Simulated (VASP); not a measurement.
# V2CdO4 (Fd-3m) in VASP: single point with r2SCAN

Aim: the single point of V2CdO4 with r2SCAN.

All numbers are computed with VASP 6.6.1; they aren't measurements. Logs are shortened: lines on timing, memory, paths and dates and some standing lists are left out, and cuts for length are marked.

### Step 1. The cell of the first run

It takes space group Fd-3m (No. 227, cubic). The conventional cell has a = 8.695 Å, b = 8.695 Å, c = 8.695 Å, α = 90.00°, β = 90.00°, γ = 90.00°. V (site symmetry -3m) has 6 O at 2.02 Å within 2.7 Å. Cd (site symmetry -43m) has 4 O at 2.17 Å within 2.9 Å. O (site symmetry 3m) has 3 V at 2.02 Å and 1 Cd at 2.17 Å and 3 O at 2.61 Å within 2.7 Å.

### Step 2. Single point, r2SCAN

The input, POSCAR:

```
V2CdO4
1.0
    0.0000000000      4.3475000000      4.3475000000
    4.3475000000      0.0000000000      4.3475000000
    4.3475000000      4.3475000000      0.0000000000
V Cd O
4 2 8
Direct
    0.6250000000      0.6250000000      0.6250000000
    0.1250000000      0.6250000000      0.6250000000
    0.6250000000      0.6250000000      0.1250000000
    0.6250000000      0.1250000000      0.6250000000
    0.0000000000      0.0000000000      0.0000000000
    0.2500000000      0.2500000000      0.2500000000
    0.3940000000      0.3940000000      0.3940000000
    0.4320000000      0.8560000000      0.8560000000
    0.3940000000      0.3940000000      0.8180000000
    0.8560000000      0.4320000000      0.8560000000
    0.8180000000      0.3940000000      0.3940000000
    0.8560000000      0.8560000000      0.8560000000
    0.3940000000      0.8180000000      0.3940000000
    0.8560000000      0.8560000000      0.4320000000
```

The input, INCAR.step1:

```
PREC = Accurate ; ENCUT = 520
ISMEAR = -1 ; SIGMA = 0.05
LREAL = False ; LASPH = True
NELM = 100 ; NBANDS = 75
GGA = PE ; ALGO = Normal
EDIFF = 1E-4 ; LWAVE = True
LCHARG = False
```

The input, INCAR.step2:

```
PREC = Accurate ; ENCUT = 520
EDIFF = 1E-6 ; ISMEAR = -1
SIGMA = 0.05 ; LREAL = False
LASPH = True ; NELM = 100
ALGO = Normal ; ISIF = 2
LWAVE = False ; LCHARG = False
METAGGA = R2SCAN ; LMIXTAU = True
NBANDS = 75 ; ISTART = 1
```

The input, KPOINTS:

```
Automatic mesh
0
Gamma
  6 6 6
```

Potentials or basis: VASP PAW PBE potentials, release 64 (V_sv, Cd, O).

The run is started by

```
$ cat potpaw_PBE.64/V_sv/POTCAR potpaw_PBE.64/Cd/POTCAR potpaw_PBE.64/O/POTCAR > POTCAR
$ cp INCAR.step1 INCAR
$ mpirun -np 1 vasp_std > vasp.out
$ cp INCAR.step2 INCAR
$ mpirun -np 1 vasp_std > vasp.out
```

OUTCAR:

```text
PREC = Accurate
   ENCUT = 520
   EDIFF = 1E-6
   ISMEAR = -1
   LREAL = False
   LASPH = True
   NELM = 100
   ISIF = 2
   METAGGA = R2SCAN
   ISTART = 1

 ion  position               nearest neighbor table
   1  0.625  0.625  0.625-   8 2.02   9 2.02  10 2.02  11 2.02  13 2.02  14 2.02
   2  0.125  0.625  0.625-   9 2.02  10 2.02  13 2.02  14 2.02   7 2.02  12 2.02
   3  0.625  0.625  0.125-   8 2.02  10 2.02  11 2.02  13 2.02  12 2.02   7 2.02
   4  0.625  0.125  0.625-   8 2.02   9 2.02  11 2.02  14 2.02  12 2.02   7 2.02
   5  0.000  0.000  0.000-  12 2.17  10 2.17   8 2.17  14 2.17   6 3.77   6 3.77   6 3.77   6 3.77

   6  0.250  0.250  0.250-   7 2.17   9 2.17  11 2.17  13 2.17   5 3.77   5 3.77   5 3.77   5 3.77

   7  0.394  0.394  0.394-   3 2.02   2 2.02   4 2.02   6 2.17
   8  0.432  0.856  0.856-   3 2.02   4 2.02   1 2.02   5 2.17
   9  0.394  0.394  0.818-   2 2.02   4 2.02   1 2.02   6 2.17
  10  0.856  0.432  0.856-   2 2.02   3 2.02   1 2.02   5 2.17
  11  0.818  0.394  0.394-   3 2.02   4 2.02   1 2.02   6 2.17
  12  0.856  0.856  0.856-   3 2.02   2 2.02   4 2.02   5 2.17
  13  0.394  0.818  0.394-   2 2.02   3 2.02   1 2.02   6 2.17
  14  0.856  0.856  0.432-   2 2.02   4 2.02   1 2.02   5 2.17

  LATTYP: Found a face centered cubic cell.
 ALAT       =     8.6950000000

  Lattice vectors:

 A1 = (   0.0000000000,   4.3475000000,   4.3475000000)
 A2 = (   4.3475000000,   0.0000000000,   4.3475000000)
 A3 = (   4.3475000000,   4.3475000000,   0.0000000000)

Analysis of symmetry for initial positions (statically):
=====================================================================
 Subroutine PRICEL returns:
 Original cell was already a primitive cell.

 Routine SETGRP: Setting up the symmetry group for a
 face centered cubic supercell.

 Subroutine GETGRP returns: Found 48 space group operations
 (whereof 24 operations were pure point group operations)
 out of a pool of 48 trial point group operations.

The static configuration has the point symmetry T_d .
 The point group associated with its full space group is O_h .

Analysis of symmetry for dynamics (positions and initial velocities):
=====================================================================
 Subroutine PRICEL returns:
 Original cell was already a primitive cell.

 Routine SETGRP: Setting up the symmetry group for a
 face centered cubic supercell.

 Subroutine GETGRP returns: Found 48 space group operations
 (whereof 24 operations were pure point group operations)
 out of a pool of 48 trial point group operations.

The dynamic configuration has the point symmetry T_d .
 The point group associated with its full space group is O_h .

 Subroutine INISYM returns: Found 48 space group operations
 (whereof 24 operations are pure point group operations),
 and found     1 'primitive' translations

----------------------------------------------------------------------------------------

                                     Primitive cell

  volume of cell :     164.3421

  direct lattice vectors                    reciprocal lattice vectors
     0.000000000  4.347500000  4.347500000    -0.115008626  0.115008626  0.115008626
     4.347500000  0.000000000  4.347500000     0.115008626 -0.115008626  0.115008626
     4.347500000  4.347500000  0.000000000     0.115008626  0.115008626 -0.115008626

  length of vectors
     6.148293462  6.148293462  6.148293462     0.199200783  0.199200783  0.199200783

  position of ions in fractional coordinates (direct lattice)
     0.625000000  0.625000000  0.625000000
     0.125000000  0.625000000  0.625000000
     0.625000000  0.625000000  0.125000000
     0.625000000  0.125000000  0.625000000
     0.000000000  0.000000000  0.000000000
     0.250000000  0.250000000  0.250000000
     0.394000000  0.394000000  0.394000000
     0.432000000  0.856000000  0.856000000
     0.394000000  0.394000000  0.818000000
     0.856000000  0.432000000  0.856000000
     0.818000000  0.394000000  0.394000000
     0.856000000  0.856000000  0.856000000
     0.394000000  0.818000000  0.394000000
     0.856000000  0.856000000  0.432000000

  ion indices of the primitive-cell ions
   primitive index   ion index
                 1           1
                 2           2
                 3           3
                 4           4
                 5           5
                 6           6
                 7           7
                 8           8
                 9           9
                10          10
                11          11
                12          12
                13          13
                14          14

----------------------------------------------------------------------------------------

 KPOINTS: Automatic mesh

Automatic generation of k-mesh.
 Grid dimensions read from file:
 generate k-points for:    6    6    6

 Generating k-lattice:

  Cartesian coordinates                     Fractional coordinates (reciprocal lattice)
    -0.019168104  0.019168104  0.019168104     0.166666667  0.000000000  0.000000000
     0.019168104 -0.019168104  0.019168104     0.000000000  0.166666667  0.000000000
     0.019168104  0.019168104 -0.019168104     0.000000000  0.000000000  0.166666667

  Length of vectors
     0.033200130  0.033200130  0.033200130

  Shift w.r.t. Gamma in fractional coordinates (k-lattice)
     0.000000000  0.000000000  0.000000000

 Subroutine IBZKPT returns following result:
 ===========================================

 Found     16 irreducible k-points:

 Following reciprocal coordinates:
            Coordinates               Weight
  0.000000  0.000000  0.000000      1.000000
  0.166667  0.000000  0.000000      8.000000
  0.333333  0.000000  0.000000      8.000000
  0.500000  0.000000  0.000000      4.000000
  0.166667  0.166667  0.000000      6.000000
  0.333333  0.166667  0.000000     24.000000
[... 8 lines left out ...]
 -0.333333  0.333333  0.166667     24.000000
 -0.333333  0.500000  0.166667     12.000000
   k-points           NKPTS =     16   k-points in BZ     NKDIM =     16   number of bands    NBANDS=     75
   number of dos      NEDOS =    301   number of ions     NIONS =     14
   total plane-waves  NPLWV = 110592
   dimension x,y,z NGX =    48 NGY =   48 NGZ =   48
   dimension x,y,z NGXF=    96 NGYF=   96 NGZF=   96
   ions per type =               4   2   8
   NGX,Y,Z   is equivalent  to a cutoff of  12.98, 12.98, 12.98 a.u.
   NGXF,Y,Z  is equivalent  to a cutoff of  25.96, 25.96, 25.96 a.u.
 SYSTEM =  unknown system
   PREC   = accura    normal or accurate (medium, high low for compatibility)
   ISTART =      1    job   : 0-new  1-cont  2-samecut
   ICHARG =      0    charge: 1-file 2-atom 10-const
   ISPIN  =      1    spin polarized calculation?
   LNONCOLLINEAR =      F non collinear calculations
   LSORBIT =      F    spin-orbit coupling
   LASPH  =      T    aspherical Exc in radial PAW
   ENCUT  =  520.0 eV  38.22 Ry    6.18 a.u.  11.43 11.43 11.43*2*pi/ulx,y,z
   NELM   =    100;   NELMIN=  2; NELMDL=  0     # of ELM steps
   EDIFF  = 0.1E-05   stopping-criterion for ELM
   LREAL  =      F    real-space projection
   EDIFFG = 0.1E-04   stopping-criterion for IOM
   NSW    =      0    number of steps for IOM
   IBRION =     -1    ionic relax: 0-MD 1-quasi-New 2-CG
   NFREE  =      0    steps in history (QN), initial steepest desc. (CG)
   ISIF   =      2    stress and relaxation
   ISYM   =      2    0-nonsym 1-usesym 2-fastsym
   POTIM  = 0.5000    time-step for ionic-motion
   TEBEG  =    0.0;   TEEND  =   0.0 temperature during run
   PSTRESS=    0.0 pullay stress
   NELECT =     124.0000    total number of electrons
   NUPDOWN=      -1.0000    fix difference up-down
   EMIN   =  10.00;   EMAX   =-10.00  energy-range for DOS
   EFERMI =   0.00;   METHOD = LEGACY
   ISMEAR =    -1;   SIGMA  =   0.05  broadening in eV -4-tet -1-fermi 0-gaus
   EFERMI_NEDOS =   21; number of points for ismear=-14 and -15
   IALGO  =     38    algorithm
   IMIX   =      4    mixing-type and parameters
     AMIX     =   0.40;   BMIX     =  1.00
     AMIX_MAG =   1.60;   BMIX_MAG =  1.00
  volume/ion in A,a.u.               =      11.74        79.22
  Fermi-wavevector in a.u.,A,eV,Ry     =   1.490387  2.816424 30.221999  2.221254
  Thomas-Fermi vector in A             =   2.603176
   LORBIT       =      0    0 simple, 1 ext, 2 COOP (PROOUT), +10 PAW based schemes
   METAGGA = R2SCAN    functional components
   LHFCALC =     F    Hartree Fock is set to
   AEXX    =    0.0000 exact exchange contribution
   IVDW    =     0    specifies the selected vdW correction
   LEPSILON=     F    determine dielectric tensor
   LRPA    =     F    only Hartree local field effects (RPA)
 non-spin polarized calculation
  energy-cutoff  :      520.00
  volume of cell :      164.34
 maximum number of plane-waves:      4477
 NGX is ok and might be reduce to    48
   NGX = 23   NGY = 23   NGZ = 23

 number of electron     124.0000012 magnetization

 Free energy of the ion-electron system (eV)
  ---------------------------------------------------
  ext. energy  EPLUGINS =         0.00000000
  ---------------------------------------------------
  free energy    TOTEN  =      -172.06201549 eV

  energy without entropy =     -171.88498009  energy(sigma->0) =     -171.97349779

 E-fermi :   6.4473     XC(G=0): -12.0613

 val. band max:        6.4355235181   @ k =   0.3333   0.3333   0.0000
 cond. band min:       6.4474265234   @ k =   0.5000   0.3333   0.0000
 fundamental gap:      0.0119030054
 Fermi energy:         6.4473189636

 k-point     1 :       0.0000    0.0000    0.0000
  band No.  band energies     occupation
      1     -61.7417      2.00000
      2     -61.7154      2.00000
      3     -61.7154      2.00000
      4     -61.7154      2.00000
      5     -34.7224      2.00000
      6     -34.5524      2.00000
[... 66 lines left out ...]
     73       9.0107      0.00000
     74       9.0107      0.00000

 k-point     2 :       0.1667    0.0000    0.0000
  band No.  band energies     occupation
      1     -61.7404      2.00000
      2     -61.7167      2.00000
      3     -61.7154      2.00000
      4     -61.7154      2.00000
      5     -34.7101      2.00000
      6     -34.5502      2.00000
[... 66 lines left out ...]
     73       8.9716      0.00000
     74       8.9716      0.00000

 k-point     3 :       0.3333    0.0000    0.0000
  band No.  band energies     occupation
      1     -61.7373      2.00000
      2     -61.7199      2.00000
      3     -61.7154      2.00000
      4     -61.7154      2.00000
      5     -34.6823      2.00000
      6     -34.5414      2.00000
[... 990 lines left out ...]
     73       8.6490      0.00000
     74       8.6763      0.00000

 k-point    16 :      -0.3333    0.5000    0.1667
  band No.  band energies     occupation
      1     -61.7286      2.00000
      2     -61.7286      2.00000
      3     -61.7154      2.00000
      4     -61.7154      2.00000
      5     -34.6035      2.00000
      6     -34.6035      2.00000
[... 66 lines left out ...]
     73       8.6003      0.00000
     74       8.6003      0.00000
 [bands above 74 left out]

------------------------ aborting loop because EDIFF is reached ----------------------------------------

  FORCE on cell =-STRESS in cart. coord.  units (eV):
  Direction    XX          YY          ZZ          XY          YZ          ZX
  --------------------------------------------------------------------------------------
  -------------------------------------------------------------------------------------
  Total       -4.3024092     -4.3024092     -4.3024092      0.0000000      0.0000000      0.0000000
  in kB      -41.9443562    -41.9443562    -41.9443562      0.0000000      0.0000000      0.0000000
  external PRESSURE =     -41.9443562 kB  Pullay stress =       0.0000000 kB

 VOLUME and BASIS-vectors are now :
 -----------------------------------------------------------------------------
  energy-cutoff  :      520.00
  volume of cell :      164.34
      direct lattice vectors                 reciprocal lattice vectors
     0.000000000  4.347500000  4.347500000    -0.115008626  0.115008626  0.115008626
     4.347500000  0.000000000  4.347500000     0.115008626 -0.115008626  0.115008626
     4.347500000  4.347500000  0.000000000     0.115008626  0.115008626 -0.115008626

 POSITION                                       TOTAL-FORCE (eV/Angst)
 -----------------------------------------------------------------------------------
      5.43438      5.43438      5.43438         0.000000      0.000000      0.000000
      5.43438      3.26063      3.26063         0.000000      0.000000      0.000000
      3.26063      3.26063      5.43438         0.000000      0.000000      0.000000
      3.26063      5.43438      3.26063         0.000000      0.000000      0.000000
      0.00000      0.00000      0.00000         0.000000      0.000000      0.000000
      2.17375      2.17375      2.17375         0.000000      0.000000      0.000000
      3.42583      3.42583      3.42583        -0.135329     -0.135329     -0.135329
      7.44292      5.59958      5.59958         0.135329     -0.135329     -0.135329
      5.26917      5.26917      3.42583         0.135329      0.135329     -0.135329
      5.59958      7.44292      5.59958        -0.135329      0.135329     -0.135329
      3.42583      5.26917      5.26917        -0.135329      0.135329      0.135329
      7.44292      7.44292      7.44292         0.135329      0.135329      0.135329
      5.26917      3.42583      5.26917         0.135329     -0.135329      0.135329
      5.59958      5.59958      7.44292        -0.135329     -0.135329      0.135329
 -----------------------------------------------------------------------------------
    total drift:                                0.000000      0.000000      0.000000

  FREE ENERGIE OF THE ION-ELECTRON SYSTEM (eV)
  ---------------------------------------------------
  free  energy   TOTEN  =      -172.0620154884 eV

  energy  without entropy=     -171.8849800933  energy(sigma->0) =     -171.97349779
```

It took 19 min on 1 thread of Intel Xeon Platinum 8375C at 2.90GHz (Ice Lake), shared host; peak memory 0.45 GiB.

What came out:

```
Free energy            : -172.0620 eV
Pressure               : -4.2 GPa
Largest force          : 0.234 eV/Å
Band gap on the k mesh : zero (bands 62 and 63 overlap by 0.19 eV)
```

Forces on the atoms (eV/Å):
```
V    0.000  0.000  0.000
V    0.000  0.000  0.000
V    0.000  0.000  0.000
V    0.000  0.000  0.000
Cd   0.000  0.000  0.000
Cd   0.000  0.000  0.000
O   -0.135 -0.135 -0.135
O    0.135 -0.135 -0.135
O    0.135  0.135 -0.135
O   -0.135  0.135 -0.135
O   -0.135  0.135  0.135
O    0.135  0.135  0.135
O    0.135 -0.135  0.135
O   -0.135 -0.135  0.135
```

Caveat: the cell stands under tension; the PAW data sets were made with another functional, which shifts forces and pressure a little; the run has no spin polarisation; semilocal functionals often make such compounds metallic where correlation or magnetic order opens a gap, which also shifts bond lengths. With open d or f shells a metallic result of r2SCAN can be an artefact of self-interaction; +U or a hybrid may open a gap.
